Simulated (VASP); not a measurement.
# Na4B in VASP: a series of runs

Runs on Na4B. Level: PBEsol. Tasks: single point.

Program: VASP 6.6.1. These are calculated values, not measurements. Logs are shortened: lines on timing, memory, paths and dates and some standing lists are left out, and cuts for length are marked.

### 1 The cell of the first run

The cell holds a slab with vacuum, 5 atoms: a = 3.720 Å, b = 3.720 Å, c = 28.093 Å, α = 90.00°, β = 90.00°, γ = 120.00°.

### 2 Single point, PBEsol

File INCAR:

```
PREC = Accurate
ENCUT = 520
EDIFF = 1E-7
ISMEAR = 0
SIGMA = 0.1
LREAL = False
LASPH = True
NELM = 100
ALGO = Normal
ISIF = 2
LWAVE = False
LCHARG = False
LDIPOL = True
IDIPOL = 3
DIPOL = 0.5 0.5 0.515
GGA = PS
NBANDS = 24
```

File KPOINTS:

```
regular mesh
0
Gamma
  9 9 1
```

File POSCAR:

```
Na4B
1.0
    3.7196409407      0.0000000000      0.0000000000
   -1.8598204703      3.2213035476      0.0000000000
    0.0000000000      0.0000000000     28.0925764669
Na B
4 1
Direct
    0.6666666667      0.3333333333      0.3025710373
    0.3333333333      0.6666666666      0.4104592840
    0.6666666667      0.3333333333      0.5183475307
    0.3333333333      0.6666666666      0.6262357775
    0.3333333333      1.1666666666      0.7165283441
```

Potentials or basis: VASP PAW PBE potentials, release 64 (Na_pv, B).

On the command line:

```
$ cat potpaw_PBE.64/Na_pv/POTCAR potpaw_PBE.64/B/POTCAR > POTCAR
$ mpirun -np 1 vasp_std > vasp.out
```

OUTCAR:

```text
PREC = Accurate
   ENCUT = 520
   EDIFF = 1E-7
   ISMEAR = 0
   LREAL = False
   LASPH = True
   NELM = 100
   ISIF = 2
   GGA = PS

 ion  position               nearest neighbor table
   1  0.667  0.333  0.303-
   2  0.333  0.667  0.410-
   3  0.667  0.333  0.518-
   4  0.333  0.667  0.626-
   5  0.333  0.167  0.717-

  LATTYP: Found a hexagonal cell.
 ALAT       =     3.7196409407
 C/A-ratio  =     7.5524968444

  Lattice vectors:

 A1 = (   3.7196409407,   0.0000000000,   0.0000000000)
 A2 = (  -1.8598204703,   3.2213035476,   0.0000000000)
 A3 = (   0.0000000000,   0.0000000000,  28.0925764669)

Analysis of symmetry for initial positions (statically):
=====================================================================
 Subroutine PRICEL returns:
 Original cell was already a primitive cell.

 Routine SETGRP: Setting up the symmetry group for a
 hexagonal supercell.

 Subroutine GETGRP returns: Found  2 space group operations
 (whereof  2 operations were pure point group operations)
 out of a pool of 24 trial point group operations.

The static configuration has the point symmetry C_1h.

Analysis of symmetry for dynamics (positions and initial velocities):
=====================================================================
 Subroutine PRICEL returns:
 Original cell was already a primitive cell.

 Routine SETGRP: Setting up the symmetry group for a
 hexagonal supercell.

 Subroutine GETGRP returns: Found  2 space group operations
 (whereof  2 operations were pure point group operations)
 out of a pool of 24 trial point group operations.

The dynamic configuration has the point symmetry C_1h.

 Subroutine INISYM returns: Found  2 space group operations
 (whereof  2 operations are pure point group operations),
 and found     1 'primitive' translations

----------------------------------------------------------------------------------------

                                     Primitive cell

  volume of cell :     336.6079

  direct lattice vectors                    reciprocal lattice vectors
     3.719640941  0.000000000  0.000000000     0.268843153  0.155216667  0.000000000
    -1.859820470  3.221303548  0.000000000     0.000000000  0.310433334  0.000000000
     0.000000000  0.000000000 28.092576467     0.000000000  0.000000000  0.035596593

  length of vectors
     3.719640941  3.719640941 28.092576467     0.310433334  0.310433334  0.035596593

  position of ions in fractional coordinates (direct lattice)
     0.666666667  0.333333333  0.302571037
     0.333333333  0.666666667  0.410459284
     0.666666667  0.333333333  0.518347531
     0.333333333  0.666666667  0.626235777
     0.333333333  0.166666667  0.716528344

  ion indices of the primitive-cell ions
   primitive index   ion index
                 1           1
                 2           2
                 3           3
                 4           4
                 5           5

----------------------------------------------------------------------------------------

 KPOINTS: regular mesh

Automatic generation of k-mesh.
 Grid dimensions read from file:
 generate k-points for:    9    9    1

 Generating k-lattice:

  Cartesian coordinates                     Fractional coordinates (reciprocal lattice)
     0.029871461  0.017246296  0.000000000     0.111111111  0.000000000  0.000000000
     0.000000000  0.034492593  0.000000000     0.000000000  0.111111111  0.000000000
     0.000000000  0.000000000  0.035596593     0.000000000  0.000000000  1.000000000

  Length of vectors
     0.034492593  0.034492593  0.035596593

  Shift w.r.t. Gamma in fractional coordinates (k-lattice)
     0.000000000  0.000000000  0.000000000

 Subroutine IBZKPT returns following result:
 ===========================================

 Found     25 irreducible k-points:

 Following reciprocal coordinates:
            Coordinates               Weight
  0.000000  0.000000  0.000000      1.000000
  0.111111  0.000000  0.000000      2.000000
  0.000000  0.111111  0.000000      4.000000
  0.222222  0.000000  0.000000      2.000000
  0.000000  0.222222  0.000000      4.000000
  0.333333  0.000000  0.000000      2.000000
[... 16 lines left out ...]
 -0.222222 -0.444444  0.000000      4.000000
  0.444444  0.333333  0.000000      4.000000
   k-points           NKPTS =     25   k-points in BZ     NKDIM =     25   number of bands    NBANDS=     24
   number of dos      NEDOS =    301   number of ions     NIONS =      5
   total plane-waves  NPLWV = 164640
   dimension x,y,z NGX =    28 NGY =   28 NGZ =  210
   dimension x,y,z NGXF=    56 NGYF=   56 NGZF=  420
   ions per type =               4   1
   NGX,Y,Z   is equivalent  to a cutoff of  12.51, 12.51, 12.43 a.u.
   NGXF,Y,Z  is equivalent  to a cutoff of  25.03, 25.03, 24.85 a.u.
 SYSTEM =  unknown system
   PREC   = accura    normal or accurate (medium, high low for compatibility)
   ISTART =      0    job   : 0-new  1-cont  2-samecut
   ICHARG =      2    charge: 1-file 2-atom 10-const
   ISPIN  =      1    spin polarized calculation?
   LNONCOLLINEAR =      F non collinear calculations
   LSORBIT =      F    spin-orbit coupling
   LASPH  =      T    aspherical Exc in radial PAW
   ENCUT  =  520.0 eV  38.22 Ry    6.18 a.u.   6.92  6.92 52.23*2*pi/ulx,y,z
   NELM   =    100;   NELMIN=  2; NELMDL= -5     # of ELM steps
   EDIFF  = 0.1E-06   stopping-criterion for ELM
   LREAL  =      F    real-space projection
   EDIFFG = 0.1E-05   stopping-criterion for IOM
   NSW    =      0    number of steps for IOM
   IBRION =     -1    ionic relax: 0-MD 1-quasi-New 2-CG
   NFREE  =      0    steps in history (QN), initial steepest desc. (CG)
   ISIF   =      2    stress and relaxation
   ISYM   =      2    0-nonsym 1-usesym 2-fastsym
   POTIM  = 0.5000    time-step for ionic-motion
   TEBEG  =    0.0;   TEEND  =   0.0 temperature during run
   PSTRESS=    0.0 pullay stress
   NELECT =      31.0000    total number of electrons
   NUPDOWN=      -1.0000    fix difference up-down
   EMIN   =  10.00;   EMAX   =-10.00  energy-range for DOS
   EFERMI =   0.00;   METHOD = LEGACY
   ISMEAR =     0;   SIGMA  =   0.10  broadening in eV -4-tet -1-fermi 0-gaus
   EFERMI_NEDOS =   21; number of points for ismear=-14 and -15
   IALGO  =     38    algorithm
   IMIX   =      4    mixing-type and parameters
     AMIX     =   0.40;   BMIX     =  1.00
     AMIX_MAG =   1.60;   BMIX_MAG =  1.00
  volume/ion in A,a.u.               =      67.32       454.31
  Fermi-wavevector in a.u.,A,eV,Ry     =   0.739300  1.397074  7.436459  0.546564
  Thomas-Fermi vector in A             =   1.833430
   LORBIT       =      0    0 simple, 1 ext, 2 COOP (PROOUT), +10 PAW based schemes
   GGA     = PS    functional components
   LHFCALC =     F    Hartree Fock is set to
   AEXX    =    0.0000 exact exchange contribution
   IVDW    =     0    specifies the selected vdW correction
   LEPSILON=     F    determine dielectric tensor
   LRPA    =     F    only Hartree local field effects (RPA)
 non-spin polarized calculation
 Gauss-broadening in eV      SIGMA  =   0.10
  energy-cutoff  :      520.00
  volume of cell :      336.61
 maximum number of plane-waves:      9103
   NGX = 13   NGY = 13   NGZ =105

 number of electron      30.9999982 magnetization

 dipolmoment           0.000000      0.000000      0.129127 electrons x Angstroem

 Free energy of the ion-electron system (eV)
  ---------------------------------------------------
  ext. energy  EPLUGINS =         0.00000000
  ---------------------------------------------------
  free energy    TOTEN  =        -7.17751795 eV

  energy without entropy =       -7.16303412  energy(sigma->0) =       -7.17027604

 E-fermi :  -1.8599     XC(G=0):  -3.8716

 val. band max:       -1.9178462781   @ k =   0.3333   0.1111   0.0000
 cond. band min:      -1.8315023747   @ k =  -0.2222   0.4444   0.0000
 fundamental gap:      0.0863439034
 Fermi energy:        -1.8598531791

 k-point     1 :       0.0000    0.0000    0.0000
  band No.  band energies     occupation
      1     -26.8169      2.00000
      2     -26.7842      2.00000
      3     -26.7842      2.00000
      4     -26.6658      2.00000
      5     -26.6491      2.00000
      6     -26.6491      2.00000
[... 16 lines left out ...]
     23       1.9033      0.00000
     24       2.9637      0.00000

 k-point     2 :       0.1111    0.0000    0.0000
  band No.  band energies     occupation
      1     -26.8164      2.00000
      2     -26.7876      2.00000
      3     -26.7850      2.00000
      4     -26.6652      2.00000
      5     -26.6527      2.00000
      6     -26.6499      2.00000
[... 16 lines left out ...]
     23       2.0775      0.00000
     24       3.1274      0.00000

 k-point     3 :       0.0000    0.1111    0.0000
  band No.  band energies     occupation
      1     -26.8164      2.00000
      2     -26.7875      2.00000
      3     -26.7850      2.00000
      4     -26.6652      2.00000
      5     -26.6527      2.00000
      6     -26.6500      2.00000
[... 16 lines left out ...]
     23       2.0765      0.00000
     24       3.1302      0.00000
[... 514 lines left out ...]
 k-point    23 :      -0.2222   -0.4444    0.0000
  band No.  band energies     occupation
      1     -26.8125      2.00000
      2     -26.8084      2.00000
      3     -26.7979      2.00000
      4     -26.6739      2.00000
      5     -26.6633      2.00000
      6     -26.6605      2.00000
[... 16 lines left out ...]
     23       1.5072      0.00000
     24       1.7698      0.00000

 k-point    24 :       0.4444    0.3333    0.0000
  band No.  band energies     occupation
      1     -26.8125      2.00000
      2     -26.8084      2.00000
      3     -26.7978      2.00000
      4     -26.6739      2.00000
      5     -26.6633      2.00000
      6     -26.6605      2.00000
[... 16 lines left out ...]
     23       1.5121      0.00000
     24       1.8131      0.00000

 [... further k-points ...]

------------------------ aborting loop because EDIFF is reached ----------------------------------------

 vacuum level on the upper side and lower side of the slab       (xc-potential included)         0.885        -1.059

  FORCE on cell =-STRESS in cart. coord.  units (eV):
  Direction    XX          YY          ZZ          XY          YZ          ZX
  --------------------------------------------------------------------------------------
  -------------------------------------------------------------------------------------
  Total       -1.9936476     -1.9235960     -1.0815012     -0.0606664     -0.0008449     -0.0014634
  in kB       -9.4893120     -9.1558826     -5.1477014     -0.2887583     -0.0040214     -0.0069652
  external PRESSURE =      -7.9309653 kB  Pullay stress =       0.0000000 kB

 VOLUME and BASIS-vectors are now :
 -----------------------------------------------------------------------------
  energy-cutoff  :      520.00
  volume of cell :      336.61
      direct lattice vectors                 reciprocal lattice vectors
     3.719640941  0.000000000  0.000000000     0.268843153  0.155216667  0.000000000
    -1.859820470  3.221303548  0.000000000     0.000000000  0.310433334  0.000000000
     0.000000000  0.000000000 28.092576467     0.000000000  0.000000000  0.035596593

 POSITION                                       TOTAL-FORCE (eV/Angst)
 -----------------------------------------------------------------------------------
      1.85982      1.07377      8.50000        -0.000013     -0.000007      0.008048
      0.00000      2.14754     11.53086         0.000012      0.000007     -0.024437
      1.85982      1.07377     14.56172         0.000216      0.000125     -0.002273
      0.00000      2.14754     17.59258         0.000101      0.000059      0.477937
      0.92991      0.53688     20.12913        -0.000317     -0.000183     -0.459275
 -----------------------------------------------------------------------------------
    total drift:                               -0.000036     -0.000020      0.000058

  FREE ENERGIE OF THE ION-ELECTRON SYSTEM (eV)
  ---------------------------------------------------
  free  energy   TOTEN  =        -7.1775179502 eV

  energy  without entropy=       -7.1630341242  energy(sigma->0) =       -7.17027604

 vacuum level on the upper side and lower side of the slab         2.962         0.981
```

It took 4.9 min on 1 thread of Intel Xeon Platinum 8259CL at 2.50GHz (Skylake/Cascade Lake), shared host; peak memory 0.51 GiB.

Results:

```
Free energy            : -7.1775 eV
Largest force          : 0.478 eV/Å
Band gap on the k mesh : zero (an odd number of electrons rules out a gap without spin polarisation)
```

Forces on the atoms (eV/Å):
```
Na   0.000  0.000  0.008
Na   0.000  0.000 -0.024
Na   0.000  0.000 -0.002
Na   0.000  0.000  0.478
B    0.000  0.000 -0.459
```

Caveat: the PAW data sets were made with another functional, which shifts forces and pressure a little.

### 3 Single point, PBEsol

File INCAR:

```
SYSTEM = Na4B
  ALGO = Normal
  DIPOL = 0.5 0.5 0.512
  EDIFF = 1E-7
  ENCUT = 520
  GGA = PS
  IDIPOL = 3
  ISIF = 2
  ISMEAR = 0
  LASPH = .TRUE.
  LCHARG = .FALSE.
  LDIPOL = .TRUE.
  LREAL = .FALSE.
  LWAVE = .FALSE.
  NBANDS = 24
  NELM = 100
  PREC = Accurate
  SIGMA = 0.1
```

File KPOINTS:

```
k-points
0
G
  9 9 1
  0 0 0
```

POSCAR: that of step 2 with these lines changed.

```diff
@@ -12,2 +12,2 @@
     0.3333333333      0.6666666666      0.6262357775
-    0.3333333333      1.1666666666      0.7165283441
+    0.3333333333      1.1666666666      0.7022897070
```

Potentials or basis: VASP PAW PBE potentials, release 64 (Na_pv, B).

On the command line:

```
$ cat potpaw_PBE.64/Na_pv/POTCAR potpaw_PBE.64/B/POTCAR > POTCAR
$ mpirun -np 1 vasp_std > vasp.out
```

Run time: 4.9 min. Hardware: 1 thread of Intel Xeon Platinum 8259CL at 2.50GHz (Skylake/Cascade Lake), shared host; peak memory 0.51 GiB.

Results (log left out):

| Property | Result |
| --- | --- |
| Free energy | -7.3374 eV |
| Largest force | 0.321 eV/Å |
| Band gap on the k mesh | zero (an odd number of electrons rules out a gap without spin polarisation) |

Forces in eV/Å, atoms in the order of the input:
```
Na   0.000  0.000  0.011
Na   0.000  0.000 -0.021
Na   0.000  0.000 -0.006
Na   0.000  0.000  0.321
B    0.000  0.000 -0.305
```

Levels at points of the mesh, in eV from the Fermi level:
```
           k point  band 13  band 14  band 15  band 16  band 17  band 18  band 19  band 20
(0.00, 0.00, 0.00)    -6.05    -3.09    -2.42    -1.45    -0.44     0.53     2.06     2.52
```

Caveat: the PAW data sets were made with another functional, which shifts forces and pressure a little.
